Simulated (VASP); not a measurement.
# K2Sn2O3 (R-3m) in VASP: single point with r2SCAN

Aim: the single point of K2Sn2O3 with r2SCAN.

Program: VASP 6.6.1. These are calculated values, not measurements. Logs are shortened: lines on timing, memory, paths and dates and some standing lists are left out, and cuts for length are marked.

**1. Starting point**

The structure is trigonal, space group R-3m (No. 166). Conventional cell: a = 6.014 Å, b = 6.014 Å, c = 14.263 Å, α = 90.00°, β = 90.00°, γ = 120.00°. O (site symmetry 2/m) is surrounded by 2 Sn at 2.04 Å. Sn (site symmetry 3m) is surrounded by 3 O at 2.04 Å. Around K (site symmetry -3m) lie 6 O at 2.94 Å. K (site symmetry -3m) has 6 O at 3.01 Å as nearest neighbours.

**2. Single point, r2SCAN**

File POSCAR:

```
K2Sn2O3
1.0
    3.0071204982      1.7361618291      4.7543568479
   -3.0071204982      1.7361618291      4.7543568479
    0.0000000000     -3.4723236583      4.7543568479
O Sn K
3 2 2
Direct
    0.0000000000      0.0000000000      0.5000000000
    0.5000000000      0.0000000000      0.0000000000
    0.0000000000      0.5000000000      0.0000000000
    0.2416221338      0.2416221338      0.2416221338
    0.7583778662      0.7583778662      0.7583778662
    0.0000000000      0.0000000000      0.0000000000
    0.5000000000      0.5000000000      0.5000000000
```

File INCAR.step1:

```
ALGO     = Normal         # electronic algorithm
EDIFF    = 1E-4           # SCF threshold, eV
ENCUT    = 520            # plane-wave cutoff, eV
GGA      = PE             # functional
ISMEAR   = -1             # smearing method
LASPH    = True           # aspherical terms in the spheres
LCHARG   = False          # write CHGCAR
LREAL    = False          # projectors in reciprocal space
LWAVE    = True           # write WAVECAR
NBANDS   = 41             # bands
NELM     = 100            # most SCF steps
PREC     = Accurate       # precision mode
SIGMA    = 0.1            # smearing width, eV
```

File INCAR.step2:

```
ALGO     = Normal         # electronic algorithm
EDIFF    = 1E-7           # SCF threshold, eV
ENCUT    = 520            # plane-wave cutoff, eV
ISIF     = 2              # what is computed and relaxed
ISMEAR   = -1             # smearing method
ISTART   = 1            
LASPH    = True           # aspherical terms in the spheres
LCHARG   = True           # write CHGCAR
LELF     = True           # ELF
LMIXTAU  = True         
LREAL    = False          # projectors in reciprocal space
LVHAR    = True         
LWAVE    = False          # write WAVECAR
METAGGA  = R2SCAN         # meta-GGA
NBANDS   = 41             # bands
NELM     = 100            # most SCF steps
PREC     = Accurate       # precision mode
SIGMA    = 0.1            # smearing width, eV
```

File KPOINTS:

```
k-points
0
Gamma
  5 5 5
```

Potentials or basis: VASP PAW PBE potentials, release 64 (O, Sn_d, K_sv).

The run is started by

```
> cat potpaw_PBE.64/O/POTCAR potpaw_PBE.64/Sn_d/POTCAR potpaw_PBE.64/K_sv/POTCAR > POTCAR
> cp INCAR.step1 INCAR
> mpirun -np 1 vasp_std > vasp.out
> cp INCAR.step2 INCAR
> mpirun -np 1 vasp_std > vasp.out
```

OUTCAR:

```text
EDIFF = 1E-7
   ENCUT = 520
   ISIF = 2
   ISMEAR = -1
   ISTART = 1
   LASPH = True
   LREAL = False
   METAGGA = R2SCAN
   NELM = 100
   PREC = Accurate

 ion  position               nearest neighbor table
   1  0.000  0.000  0.500-   4 2.04   5 2.04
   2  0.500  0.000  0.000-   4 2.04   5 2.04
   3  0.000  0.500  0.000-   4 2.04   5 2.04
   4  0.242  0.242  0.242-   1 2.04   2 2.04   3 2.04   6 3.45   7 3.63   7 3.63   7 3.63   7 3.69
                             6 3.71   6 3.71   6 3.71
   5  0.758  0.758  0.758-   1 2.04   2 2.04   3 2.04   6 3.45   7 3.63   7 3.63   7 3.63   7 3.69
                             6 3.71   6 3.71   6 3.71
   6  0.000  0.000  0.000-   4 3.45   5 3.45   5 3.71   5 3.71   4 3.71   4 3.71   5 3.71   4 3.71

   7  0.500  0.500  0.500-   4 3.63   4 3.63   5 3.63   5 3.63   4 3.63   5 3.63   5 3.69   4 3.69

  LATTYP: Found a trigonal (rhomboedric) cell.
 ALAT       =     5.8873542975
 COS(alpha) =     0.4782153324

  Lattice vectors:

 A1 = (   3.0071204982,   1.7361618291,   4.7543568479)
 A2 = (  -3.0071204982,   1.7361618291,   4.7543568479)
 A3 = (   0.0000000000,  -3.4723236583,   4.7543568479)

Analysis of symmetry for initial positions (statically):
=====================================================================
 Subroutine PRICEL returns:
 Original cell was already a primitive cell.

 Routine SETGRP: Setting up the symmetry group for a
 trigonal (rhombohedral) supercell.

 Subroutine GETGRP returns: Found 12 space group operations
 (whereof 12 operations were pure point group operations)
 out of a pool of 12 trial point group operations.

The static configuration has the point symmetry D_3d.

Analysis of symmetry for dynamics (positions and initial velocities):
=====================================================================
 Subroutine PRICEL returns:
 Original cell was already a primitive cell.

 Routine SETGRP: Setting up the symmetry group for a
 trigonal (rhombohedral) supercell.

 Subroutine GETGRP returns: Found 12 space group operations
 (whereof 12 operations were pure point group operations)
 out of a pool of 12 trial point group operations.

The dynamic configuration has the point symmetry D_3d.

 Subroutine INISYM returns: Found 12 space group operations
 (whereof 12 operations are pure point group operations),
 and found     1 'primitive' translations

----------------------------------------------------------------------------------------

                                     Primitive cell

  volume of cell :     148.9306

  direct lattice vectors                    reciprocal lattice vectors
     3.007120498  1.736161829  4.754356848     0.166272020  0.095997196  0.070111130
    -3.007120498  1.736161829  4.754356848    -0.166272020  0.095997196  0.070111130
     0.000000000 -3.472323658  4.754356848     0.000000000 -0.191994391  0.070111130

  length of vectors
     5.887354298  5.887354298  5.887354298     0.204395247  0.204395247  0.204395247

  position of ions in fractional coordinates (direct lattice)
     0.000000000  0.000000000  0.500000000
     0.500000000  1.000000000  0.000000000
     1.000000000  0.500000000  0.000000000
     0.241622134  0.241622134  0.241622134
     0.758377866  0.758377866  0.758377866
     0.000000000  0.000000000  0.000000000
     0.500000000  0.500000000  0.500000000

  ion indices of the primitive-cell ions
   primitive index   ion index
                 1           1
                 2           2
                 3           3
                 4           4
                 5           5
                 6           6
                 7           7

----------------------------------------------------------------------------------------

 KPOINTS: k-points

Automatic generation of k-mesh.
 Grid dimensions read from file:
 generate k-points for:    5    5    5

 Generating k-lattice:

  Cartesian coordinates                     Fractional coordinates (reciprocal lattice)
     0.033254404  0.019199439  0.014022226     0.200000000 -0.000000000 -0.000000000
    -0.033254404  0.019199439  0.014022226    -0.000000000  0.200000000 -0.000000000
     0.000000000 -0.038398878  0.014022226     0.000000000  0.000000000  0.200000000

  Length of vectors
     0.040879049  0.040879049  0.040879049

  Shift w.r.t. Gamma in fractional coordinates (k-lattice)
     0.000000000  0.000000000  0.000000000

 Subroutine IBZKPT returns following result:
 ===========================================

 Found     19 irreducible k-points:

 Following reciprocal coordinates:
            Coordinates               Weight
  0.000000  0.000000  0.000000      1.000000
  0.200000  0.000000  0.000000      6.000000
  0.400000 -0.000000  0.000000      6.000000
  0.200000  0.200000  0.000000      6.000000
  0.400000  0.200000  0.000000     12.000000
 -0.400000  0.200000 -0.000000     12.000000
[... 11 lines left out ...]
  0.400000  0.400000  0.400000      2.000000
 -0.400000  0.400000  0.400000      6.000000
   k-points           NKPTS =     19   k-points in BZ     NKDIM =     19   number of bands    NBANDS=     41
   number of dos      NEDOS =    301   number of ions     NIONS =      7
   total plane-waves  NPLWV = 110592
   dimension x,y,z NGX =    48 NGY =   48 NGZ =   48
   dimension x,y,z NGXF=    96 NGYF=   96 NGZF=   96
   ions per type =               3   2   2
   NGX,Y,Z   is equivalent  to a cutoff of  13.55, 13.55, 13.55 a.u.
   NGXF,Y,Z  is equivalent  to a cutoff of  27.11, 27.11, 27.11 a.u.
 SYSTEM =  unknown system
   PREC   = accura    normal or accurate (medium, high low for compatibility)
   ISTART =      1    job   : 0-new  1-cont  2-samecut
   ICHARG =      0    charge: 1-file 2-atom 10-const
   ISPIN  =      1    spin polarized calculation?
   LNONCOLLINEAR =      F non collinear calculations
   LSORBIT =      F    spin-orbit coupling
   LASPH  =      T    aspherical Exc in radial PAW
   ENCUT  =  520.0 eV  38.22 Ry    6.18 a.u.  10.95 10.95 10.95*2*pi/ulx,y,z
   NELM   =    100;   NELMIN=  2; NELMDL=  0     # of ELM steps
   EDIFF  = 0.1E-06   stopping-criterion for ELM
   LREAL  =      F    real-space projection
   EDIFFG = 0.1E-05   stopping-criterion for IOM
   NSW    =      0    number of steps for IOM
   IBRION =     -1    ionic relax: 0-MD 1-quasi-New 2-CG
   NFREE  =      0    steps in history (QN), initial steepest desc. (CG)
   ISIF   =      2    stress and relaxation
   ISYM   =      2    0-nonsym 1-usesym 2-fastsym
   POTIM  = 0.5000    time-step for ionic-motion
   TEBEG  =    0.0;   TEEND  =   0.0 temperature during run
   PSTRESS=    0.0 pullay stress
   NELECT =      64.0000    total number of electrons
   NUPDOWN=      -1.0000    fix difference up-down
   EMIN   =  10.00;   EMAX   =-10.00  energy-range for DOS
   EFERMI =   0.00;   METHOD = LEGACY
   ISMEAR =    -1;   SIGMA  =   0.10  broadening in eV -4-tet -1-fermi 0-gaus
   EFERMI_NEDOS =   21; number of points for ismear=-14 and -15
   IALGO  =     38    algorithm
   IMIX   =      4    mixing-type and parameters
     AMIX     =   0.40;   BMIX     =  1.00
     AMIX_MAG =   1.60;   BMIX_MAG =  1.00
  volume/ion in A,a.u.               =      21.28       143.58
  Fermi-wavevector in a.u.,A,eV,Ry     =   1.235398  2.334563 20.765315  1.526208
  Thomas-Fermi vector in A             =   2.370049
   LORBIT       =      0    0 simple, 1 ext, 2 COOP (PROOUT), +10 PAW based schemes
   METAGGA = R2SCAN    functional components
   LHFCALC =     F    Hartree Fock is set to
   AEXX    =    0.0000 exact exchange contribution
   IVDW    =     0    specifies the selected vdW correction
   LEPSILON=     F    determine dielectric tensor
   LRPA    =     F    only Hartree local field effects (RPA)
 non-spin polarized calculation
  energy-cutoff  :      520.00
  volume of cell :      148.93
 maximum number of plane-waves:      4027
 NGX is ok and might be reduce to    48
   NGX = 21   NGY = 21   NGZ = 21

 number of electron      64.0000011 magnetization

 Free energy of the ion-electron system (eV)
  ---------------------------------------------------
  ext. energy  EPLUGINS =         0.00000000
  ---------------------------------------------------
  free energy    TOTEN  =       -90.57259132 eV

  energy without entropy =      -90.57253991  energy(sigma->0) =      -90.57256562

 E-fermi :   3.9408     XC(G=0):  -9.4552

 val. band max:        3.3151582138   @ k =   0.0000   0.0000   0.0000
 cond. band min:       4.6605354910   @ k =   0.0000   0.0000   0.0000
 fundamental gap:      1.3453772772
 Fermi energy:         3.9408289553

 k-point     1 :       0.0000    0.0000    0.0000
  band No.  band energies     occupation
      1     -28.2922      2.00000
      2     -28.2595      2.00000
      3     -19.0575      2.00000
      4     -19.0575      2.00000
      5     -18.5345      2.00000
      6     -18.5345      2.00000
[... 33 lines left out ...]
     40       9.6077      0.00000
     41       9.9777      0.00000

 k-point     2 :       0.2000    0.0000    0.0000
  band No.  band energies     occupation
      1     -28.2908      2.00000
      2     -28.2605      2.00000
      3     -19.0558      2.00000
      4     -19.0269      2.00000
      5     -18.6015      2.00000
      6     -18.5367      2.00000
[... 33 lines left out ...]
     40       9.7168      0.00000
     41      10.2378      0.00000

 k-point     3 :       0.4000   -0.0000    0.0000
  band No.  band energies     occupation
      1     -28.2885      2.00000
      2     -28.2622      2.00000
      3     -19.0528      2.00000
      4     -18.9490      2.00000
      5     -18.7324      2.00000
      6     -18.5403      2.00000
[... 655 lines left out ...]
      2     -28.2617      2.00000
      3     -19.0536      2.00000
      4     -19.0536      2.00000
      5     -18.5411      2.00000
      6     -18.5411      2.00000
[... 33 lines left out ...]
     40       9.5751      0.00000
     41      10.8322      0.00000

 k-point    19 :      -0.4000    0.4000    0.4000
  band No.  band energies     occupation
      1     -28.2883      2.00000
      2     -28.2620      2.00000
      3     -19.0535      2.00000
      4     -19.0246      2.00000
      5     -18.6071      2.00000
      6     -18.5408      2.00000
[... 33 lines left out ...]
     40      10.4410      0.00000
     41      10.8874      0.00000

------------------------ aborting loop because EDIFF is reached ----------------------------------------

  FORCE on cell =-STRESS in cart. coord.  units (eV):
  Direction    XX          YY          ZZ          XY          YZ          ZX
  --------------------------------------------------------------------------------------
  -------------------------------------------------------------------------------------
  Total        0.2767674      0.2767674      0.2185142      0.0000000     -0.0000000      0.0000000
  in kB        2.9774289      2.9774289      2.3507481      0.0000000     -0.0000000      0.0000000
  external PRESSURE =       2.7685353 kB  Pullay stress =       0.0000000 kB

 VOLUME and BASIS-vectors are now :
 -----------------------------------------------------------------------------
  energy-cutoff  :      520.00
  volume of cell :      148.93
      direct lattice vectors                 reciprocal lattice vectors
     3.007120498  1.736161829  4.754356848     0.166272020  0.095997196  0.070111130
    -3.007120498  1.736161829  4.754356848    -0.166272020  0.095997196  0.070111130
     0.000000000 -3.472323658  4.754356848     0.000000000 -0.191994391  0.070111130

 POSITION                                       TOTAL-FORCE (eV/Angst)
 -----------------------------------------------------------------------------------
      0.00000     -1.73616      2.37718        -0.000000     -0.000000     -0.000000
      1.50356      0.86808      2.37718         0.000000     -0.000000     -0.000000
     -1.50356      0.86808      2.37718        -0.000000     -0.000000     -0.000000
      0.00000     -0.00000      3.44627         0.000000     -0.000000      0.131436
      0.00000     -0.00000     10.81680         0.000000      0.000000     -0.131436
      0.00000      0.00000      0.00000         0.000000     -0.000000     -0.000000
      0.00000     -0.00000      7.13154         0.000000     -0.000000     -0.000000
 -----------------------------------------------------------------------------------
    total drift:                                0.000000     -0.000000      0.000000

  FREE ENERGIE OF THE ION-ELECTRON SYSTEM (eV)
  ---------------------------------------------------
  free  energy   TOTEN  =       -90.5725913196 eV

  energy  without entropy=      -90.5725399134  energy(sigma->0) =      -90.57256562
```

Run time: 10 min. Hardware: 1 thread of Intel Xeon Platinum 8259CL at 2.50GHz (Skylake/Cascade Lake), shared host; peak memory 0.42 GiB.

Results:

```yaml
Free_energy: -90.5726 eV
Pressure: 0.3 GPa
Largest_force: 0.131 eV/Å
Band_gap_on_the_k_mesh: 1.35 eV, direct
```

Forces on the atoms (eV/Å):
```
O    0.000  0.000  0.000
O    0.000  0.000  0.000
O    0.000  0.000  0.000
Sn   0.000  0.000  0.131
Sn   0.000  0.000 -0.131
K    0.000  0.000  0.000
K    0.000  0.000  0.000
```

Levels at points of the mesh, in eV from the valence-band top:
| k point | band 28 | band 29 | band 30 | band 31 | band 32 | band 33 | band 34 | band 35 | band 36 | band 37 |
| --- | --- | --- | --- | --- | --- | --- | --- | --- | --- | --- |
| (0.00, 0.00, 0.00) | -3.30 | -2.34 | -2.34 | -2.28 | 0.00 | 1.35 | 1.35 | 3.22 | 5.35 | 5.89 |

Caveat: the PAW data sets were made with another functional, which shifts forces and pressure a little; spin-orbit coupling is left out, which moves the levels of the heavy elements; an odd mesh through Γ misses points on the zone boundary, where band edges often lie.
